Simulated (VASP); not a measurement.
# BaB6 (Pm-3m) in VASP: notebook

The runs below take BaB6 through relaxation of the atoms, single point, with r2SCAN.

All numbers are computed with VASP 6.6.1; they aren't measurements. Logs are shortened: lines on timing, memory, paths and dates and some standing lists are left out, and cuts for length are marked.

## (1) The cell of the first run

Symmetry: Pm-3m, No. 221, cubic system. Conventional cell: a = 4.209 Å, b = 4.209 Å, c = 4.209 Å, α = 90.00°, β = 90.00°, γ = 90.00°. Within 4.3 Å of Ba (site symmetry m-3m) lie 24 B at 3.10 Å and 6 Ba at 4.21 Å. B (site symmetry 4mm) has 5 B at 1.73 to 1.75 Å within 2.3 Å.

## (2) Relaxation of the atoms, r2SCAN

Input file POSCAR:

```
BaB6
1.0
    4.2089608800      0.0000000000      0.0000000000
    0.0000000000      4.2089608800      0.0000000000
    0.0000000000      0.0000000000      4.2089608800
Ba B
1 6
Direct
    0.0000000000      0.0000000000      0.0000000000
    0.2056235700      0.5000000000      0.5000000000
    0.5000000000      0.2056235700      0.5000000000
    0.7943764300      0.5000000000      0.5000000000
    0.5000000000      0.7943764300      0.5000000000
    0.5000000000      0.5000000000      0.2056235700
    0.5000000000      0.5000000000      0.7943764300
```

Input file INCAR.step1:

```
ALGO = Normal
EDIFF = 1E-4
ENCUT = 520
GGA = PE
ISMEAR = -1
LASPH = True
LCHARG = False
LREAL = False
LWAVE = True
NELM = 60
PREC = Accurate
SIGMA = 0.1
```

Input file INCAR.step2:

```
ALGO = Normal
EDIFF = 1E-7
EDIFFG = -0.01
ENCUT = 520
IBRION = 2
ISIF = 2
ISMEAR = -1
ISTART = 1
LASPH = True
LCHARG = False
LMIXTAU = True
LREAL = False
LWAVE = False
METAGGA = R2SCAN
NELM = 60
NSW = 50
PREC = Accurate
SIGMA = 0.1
```

Input file KPOINTS:

```
k-points
0
Gamma
  8 8 8
```

Potentials or basis: VASP PAW PBE potentials, release 64 (Ba_sv, B).

Started as:

```console
> cat potpaw_PBE.64/Ba_sv/POTCAR potpaw_PBE.64/B/POTCAR > POTCAR
> cp INCAR.step1 INCAR
> mpirun -np 1 vasp_std > vasp.out
> cp INCAR.step2 INCAR
> mpirun -np 1 vasp_std > vasp.out
```

OUTCAR:

```text
EDIFF = 1E-7
   EDIFFG = -0.01
   ENCUT = 520
   IBRION = 2
   ISIF = 2
   ISMEAR = -1
   ISTART = 1
   LASPH = True
   LREAL = False
   METAGGA = R2SCAN
   NELM = 60
   NSW = 50
   PREC = Accurate

 ion  position               nearest neighbor table
   1  0.000  0.000  0.000-   2 3.10   3 3.10   4 3.10   5 3.10   2 3.10   3 3.10   4 3.10   5 3.10
                             2 3.10   4 3.10   2 3.10   4 3.10   3 3.10   5 3.10   3 3.10   5 3.10
   2  0.206  0.500  0.500-   4 1.73   3 1.75   5 1.75   6 1.75   7 1.75   1 3.10   1 3.10   1 3.10
                             1 3.10
   3  0.500  0.206  0.500-   5 1.73   4 1.75   2 1.75   6 1.75   7 1.75   1 3.10   1 3.10   1 3.10
                             1 3.10
   4  0.794  0.500  0.500-   2 1.73   3 1.75   5 1.75   6 1.75   7 1.75   1 3.10   1 3.10   1 3.10
                             1 3.10
   5  0.500  0.794  0.500-   3 1.73   2 1.75   4 1.75   6 1.75   7 1.75   1 3.10   1 3.10   1 3.10
                             1 3.10
   6  0.500  0.500  0.206-   7 1.73   3 1.75   4 1.75   5 1.75   2 1.75   1 3.10   1 3.10   1 3.10
                             1 3.10
   7  0.500  0.500  0.794-   6 1.73   3 1.75   4 1.75   5 1.75   2 1.75   1 3.10   1 3.10   1 3.10
                             1 3.10

  LATTYP: Found a simple cubic cell.
 ALAT       =     4.2089608800

  Lattice vectors:

 A1 = (   4.2089608800,   0.0000000000,   0.0000000000)
 A2 = (   0.0000000000,   4.2089608800,   0.0000000000)
 A3 = (   0.0000000000,   0.0000000000,   4.2089608800)

Analysis of symmetry for initial positions (statically):
=====================================================================
 Subroutine PRICEL returns:
 Original cell was already a primitive cell.

 Routine SETGRP: Setting up the symmetry group for a
 simple cubic supercell.

 Subroutine GETGRP returns: Found 48 space group operations
 (whereof 48 operations were pure point group operations)
 out of a pool of 48 trial point group operations.

The static configuration has the point symmetry O_h .

Analysis of symmetry for dynamics (positions and initial velocities):
=====================================================================
 Subroutine PRICEL returns:
 Original cell was already a primitive cell.

 Routine SETGRP: Setting up the symmetry group for a
 simple cubic supercell.

 Subroutine GETGRP returns: Found 48 space group operations
 (whereof 48 operations were pure point group operations)
 out of a pool of 48 trial point group operations.

The dynamic configuration has the point symmetry O_h .

 Subroutine INISYM returns: Found 48 space group operations
 (whereof 48 operations are pure point group operations),
 and found     1 'primitive' translations

----------------------------------------------------------------------------------------

                                     Primitive cell

  volume of cell :      74.5632

  direct lattice vectors                    reciprocal lattice vectors
     4.208960880  0.000000000  0.000000000     0.237588333  0.000000000  0.000000000
     0.000000000  4.208960880  0.000000000     0.000000000  0.237588333  0.000000000
     0.000000000  0.000000000  4.208960880     0.000000000  0.000000000  0.237588333

  length of vectors
     4.208960880  4.208960880  4.208960880     0.237588333  0.237588333  0.237588333

  position of ions in fractional coordinates (direct lattice)
     0.000000000  0.000000000  0.000000000
     0.205623570  0.500000000  0.500000000
     0.500000000  0.205623570  0.500000000
     0.794376430  0.500000000  0.500000000
     0.500000000  0.794376430  0.500000000
     0.500000000  0.500000000  0.205623570
     0.500000000  0.500000000  0.794376430

  ion indices of the primitive-cell ions
   primitive index   ion index
                 1           1
                 2           2
                 3           3
                 4           4
                 5           5
                 6           6
                 7           7

----------------------------------------------------------------------------------------

 KPOINTS: k-points

Automatic generation of k-mesh.
 Grid dimensions read from file:
 generate k-points for:    8    8    8

 Generating k-lattice:

  Cartesian coordinates                     Fractional coordinates (reciprocal lattice)
     0.029698542  0.000000000  0.000000000     0.125000000  0.000000000  0.000000000
     0.000000000  0.029698542  0.000000000     0.000000000  0.125000000  0.000000000
     0.000000000  0.000000000  0.029698542     0.000000000  0.000000000  0.125000000

  Length of vectors
     0.029698542  0.029698542  0.029698542

  Shift w.r.t. Gamma in fractional coordinates (k-lattice)
     0.000000000  0.000000000  0.000000000

 Subroutine IBZKPT returns following result:
 ===========================================

 Found     35 irreducible k-points:

 Following reciprocal coordinates:
            Coordinates               Weight
  0.000000  0.000000  0.000000      1.000000
  0.125000  0.000000  0.000000      6.000000
  0.250000  0.000000  0.000000      6.000000
  0.375000  0.000000  0.000000      6.000000
  0.500000  0.000000  0.000000      3.000000
  0.125000  0.125000  0.000000     12.000000
[... 16 lines left out ...]
  0.375000  0.375000  0.125000     24.000000
  0.500000  0.375000  0.125000     24.000000
 [... further k-points ...]
   k-points           NKPTS =     35   k-points in BZ     NKDIM =     35   number of bands    NBANDS=     18
   number of dos      NEDOS =    301   number of ions     NIONS =      7
   total plane-waves  NPLWV =  32768
   dimension x,y,z NGX =    32 NGY =   32 NGZ =   32
   dimension x,y,z NGXF=    64 NGYF=   64 NGZF=   64
   ions per type =               1   6
   NGX,Y,Z   is equivalent  to a cutoff of  12.64, 12.64, 12.64 a.u.
   NGXF,Y,Z  is equivalent  to a cutoff of  25.28, 25.28, 25.28 a.u.
 SYSTEM =  unknown system
   PREC   = accura    normal or accurate (medium, high low for compatibility)
   ISTART =      1    job   : 0-new  1-cont  2-samecut
   ICHARG =      0    charge: 1-file 2-atom 10-const
   ISPIN  =      1    spin polarized calculation?
   LNONCOLLINEAR =      F non collinear calculations
   LSORBIT =      F    spin-orbit coupling
   LASPH  =      T    aspherical Exc in radial PAW
   ENCUT  =  520.0 eV  38.22 Ry    6.18 a.u.   7.83  7.83  7.83*2*pi/ulx,y,z
   NELM   =     60;   NELMIN=  2; NELMDL=  0     # of ELM steps
   EDIFF  = 0.1E-06   stopping-criterion for ELM
   LREAL  =      F    real-space projection
   EDIFFG = -.1E-01   stopping-criterion for IOM
   NSW    =     50    number of steps for IOM
   IBRION =      2    ionic relax: 0-MD 1-quasi-New 2-CG
   NFREE  =      1    steps in history (QN), initial steepest desc. (CG)
   ISIF   =      2    stress and relaxation
   ISYM   =      2    0-nonsym 1-usesym 2-fastsym
   POTIM  = 0.5000    time-step for ionic-motion
   TEBEG  =    0.0;   TEEND  =   0.0 temperature during run
   PSTRESS=    0.0 pullay stress
   NELECT =      28.0000    total number of electrons
   NUPDOWN=      -1.0000    fix difference up-down
   EMIN   =  10.00;   EMAX   =-10.00  energy-range for DOS
   EFERMI =   0.00;   METHOD = LEGACY
   ISMEAR =    -1;   SIGMA  =   0.10  broadening in eV -4-tet -1-fermi 0-gaus
   EFERMI_NEDOS =   21; number of points for ismear=-14 and -15
   IALGO  =     38    algorithm
   IMIX   =      4    mixing-type and parameters
     AMIX     =   0.40;   BMIX     =  1.00
     AMIX_MAG =   1.60;   BMIX_MAG =  1.00
  volume/ion in A,a.u.               =      10.65        71.88
  Fermi-wavevector in a.u.,A,eV,Ry     =   1.181098  2.231952 18.980027  1.394993
  Thomas-Fermi vector in A             =   2.317378
   LORBIT       =      0    0 simple, 1 ext, 2 COOP (PROOUT), +10 PAW based schemes
   METAGGA = R2SCAN    functional components
   LHFCALC =     F    Hartree Fock is set to
   AEXX    =    0.0000 exact exchange contribution
   IVDW    =     0    specifies the selected vdW correction
   LEPSILON=     F    determine dielectric tensor
   LRPA    =     F    only Hartree local field effects (RPA)
 conjugate gradient relaxation of ions
 non-spin polarized calculation
  energy-cutoff  :      520.00
  volume of cell :       74.56
 maximum number of plane-waves:      2022
 NGX is ok and might be reduce to    32
   NGX = 15   NGY = 15   NGZ = 15

--------------------------------------- Ionic step        1  -------------------------------------------

 number of electron      28.0000000 magnetization

 Free energy of the ion-electron system (eV)
  ---------------------------------------------------
  ext. energy  EPLUGINS =         0.00000000
  ---------------------------------------------------
  free energy    TOTEN  =       -73.76699655 eV

  energy without entropy =      -73.76004300  energy(sigma->0) =      -73.76351977

------------------------ aborting loop because EDIFF is reached ----------------------------------------

  FORCE on cell =-STRESS in cart. coord.  units (eV):
  Direction    XX          YY          ZZ          XY          YZ          ZX
  --------------------------------------------------------------------------------------
  -------------------------------------------------------------------------------------
  Total        3.8272042      3.8272042      3.8272042     -0.0000000     -0.0000000     -0.0000000
  in kB       82.2370545     82.2370545     82.2370545     -0.0000000     -0.0000000     -0.0000000
  external PRESSURE =      82.2370545 kB  Pullay stress =       0.0000000 kB
[... 67 lines left out ...]
  energy  without entropy=      -73.7520853656  energy(sigma->0) =      -73.75660640

--------------------------------------- Ionic step        3  -------------------------------------------

 number of electron      28.0000000 magnetization

 Free energy of the ion-electron system (eV)
  ---------------------------------------------------
  ext. energy  EPLUGINS =         0.00000000
  ---------------------------------------------------
  free energy    TOTEN  =       -73.77020409 eV

  energy without entropy =      -73.76246042  energy(sigma->0) =      -73.76633226

 E-fermi :   4.5303     XC(G=0): -11.5704

 val. band max:        4.5275687049   @ k =   0.5000   0.0000   0.0000
 cond. band min:       4.5961527238   @ k =   0.3750   0.0000   0.0000
 fundamental gap:      0.0685840188
 Fermi energy:         4.5302813746

 k-point     1 :       0.0000    0.0000    0.0000
  band No.  band energies     occupation
      1     -22.9434      2.00000
      2     -10.3393      2.00000
      3      -7.9185      2.00000
      4      -7.9185      2.00000
      5      -7.9185      2.00000
      6      -1.9708      2.00000
[... 10 lines left out ...]
     17       7.4412      0.00000
     18       8.7765      0.00000
[... 466 lines left out ...]
      2     -10.0132      2.00000
      3      -8.5609      2.00000
      4      -8.4570      2.00000
      5      -7.7342      2.00000
      6      -3.6275      2.00000
[... 10 lines left out ...]
     17      10.6165      0.00000
     18      10.8070      0.00000

 [... further k-points ...]

------------------------ aborting loop because EDIFF is reached ----------------------------------------

  FORCE on cell =-STRESS in cart. coord.  units (eV):
  Direction    XX          YY          ZZ          XY          YZ          ZX
  --------------------------------------------------------------------------------------
  -------------------------------------------------------------------------------------
  Total        3.6754933      3.6754933      3.6754933     -0.0000000     -0.0000000      0.0000000
  in kB       78.9771666     78.9771666     78.9771666     -0.0000000     -0.0000000      0.0000000
  external PRESSURE =      78.9771666 kB  Pullay stress =       0.0000000 kB
[... 22 lines left out ...]
  FREE ENERGIE OF THE ION-ELECTRON SYSTEM (eV)
  ---------------------------------------------------
  free  energy   TOTEN  =       -73.7702040947 eV

  energy  without entropy=      -73.7624604211  energy(sigma->0) =      -73.76633226

 reached required accuracy - stopping structural energy minimisation
```

Wall time 3.4 min (1 thread of AMD EPYC 9R45 (Zen 5), shared host); peak memory 0.18 GiB.

Results:

* Free energy: -73.7702 eV
* Energy gained by relaxing: 0.5 meV/atom
* Ionic steps: 3
* Pressure after relaxing: 7.9 GPa
* Band gap on the k mesh: 0.07 eV (least direct gap 0.13 eV)

Step by step:
```csv
step,energy change (eV),largest force (eV/Å),pressure (GPa)
1,0.0000,0.2440,8.22
2,0.0059,0.4094,7.42
3,-0.0032,0.0005,7.90
```

Final structure:
```xyz
7
Lattice="4.2090 0.0000 0.0000 0.0000 4.2090 0.0000 0.0000 0.0000 4.2090" Properties=species:S:1:pos:R:3 pbc="T T T"
Ba    0.0000    0.0000    0.0000
B     0.8611    2.1045    2.1045
B     2.1045    0.8611    2.1045
B     3.3479    2.1045    2.1045
B     2.1045    3.3479    2.1045
B     2.1045    2.1045    0.8611
B     2.1045    2.1045    3.3479
```

Levels at points of the mesh, in eV from the valence-band top:
| k point | band 10 | band 11 | band 12 | band 13 | band 14 | band 15 | band 16 | band 17 | band 18 |
| --- | --- | --- | --- | --- | --- | --- | --- | --- | --- |
| (0.00, 0.00, 0.00) | -5.54 | -5.54 | -0.33 | -0.33 | -0.33 | 2.98 | 2.98 | 2.98 | 4.31 |
| (0.50, 0.00, 0.00) | -5.09 | -1.75 | -1.75 | -1.61 | -0.15 | 0.07 | 3.84 | 3.84 | 5.69 |
| (0.50, 0.50, 0.00) | -4.38 | -2.80 | -2.80 | -1.29 | -1.29 | 4.22 | 4.22 | 5.63 | 5.79 |
| (0.50, 0.50, 0.50) | -2.76 | -2.76 | -0.89 | -0.89 | -0.89 | 5.38 | 7.80 | 7.80 | 7.80 |

Caveat: the smearing spreads over this small gap; the PAW data sets were made with another functional, which shifts forces and pressure a little; spin-orbit coupling is left out, which moves the levels of the heavy elements. A k mesh can miss the band edges.

(Continued in part 2 of 2.)
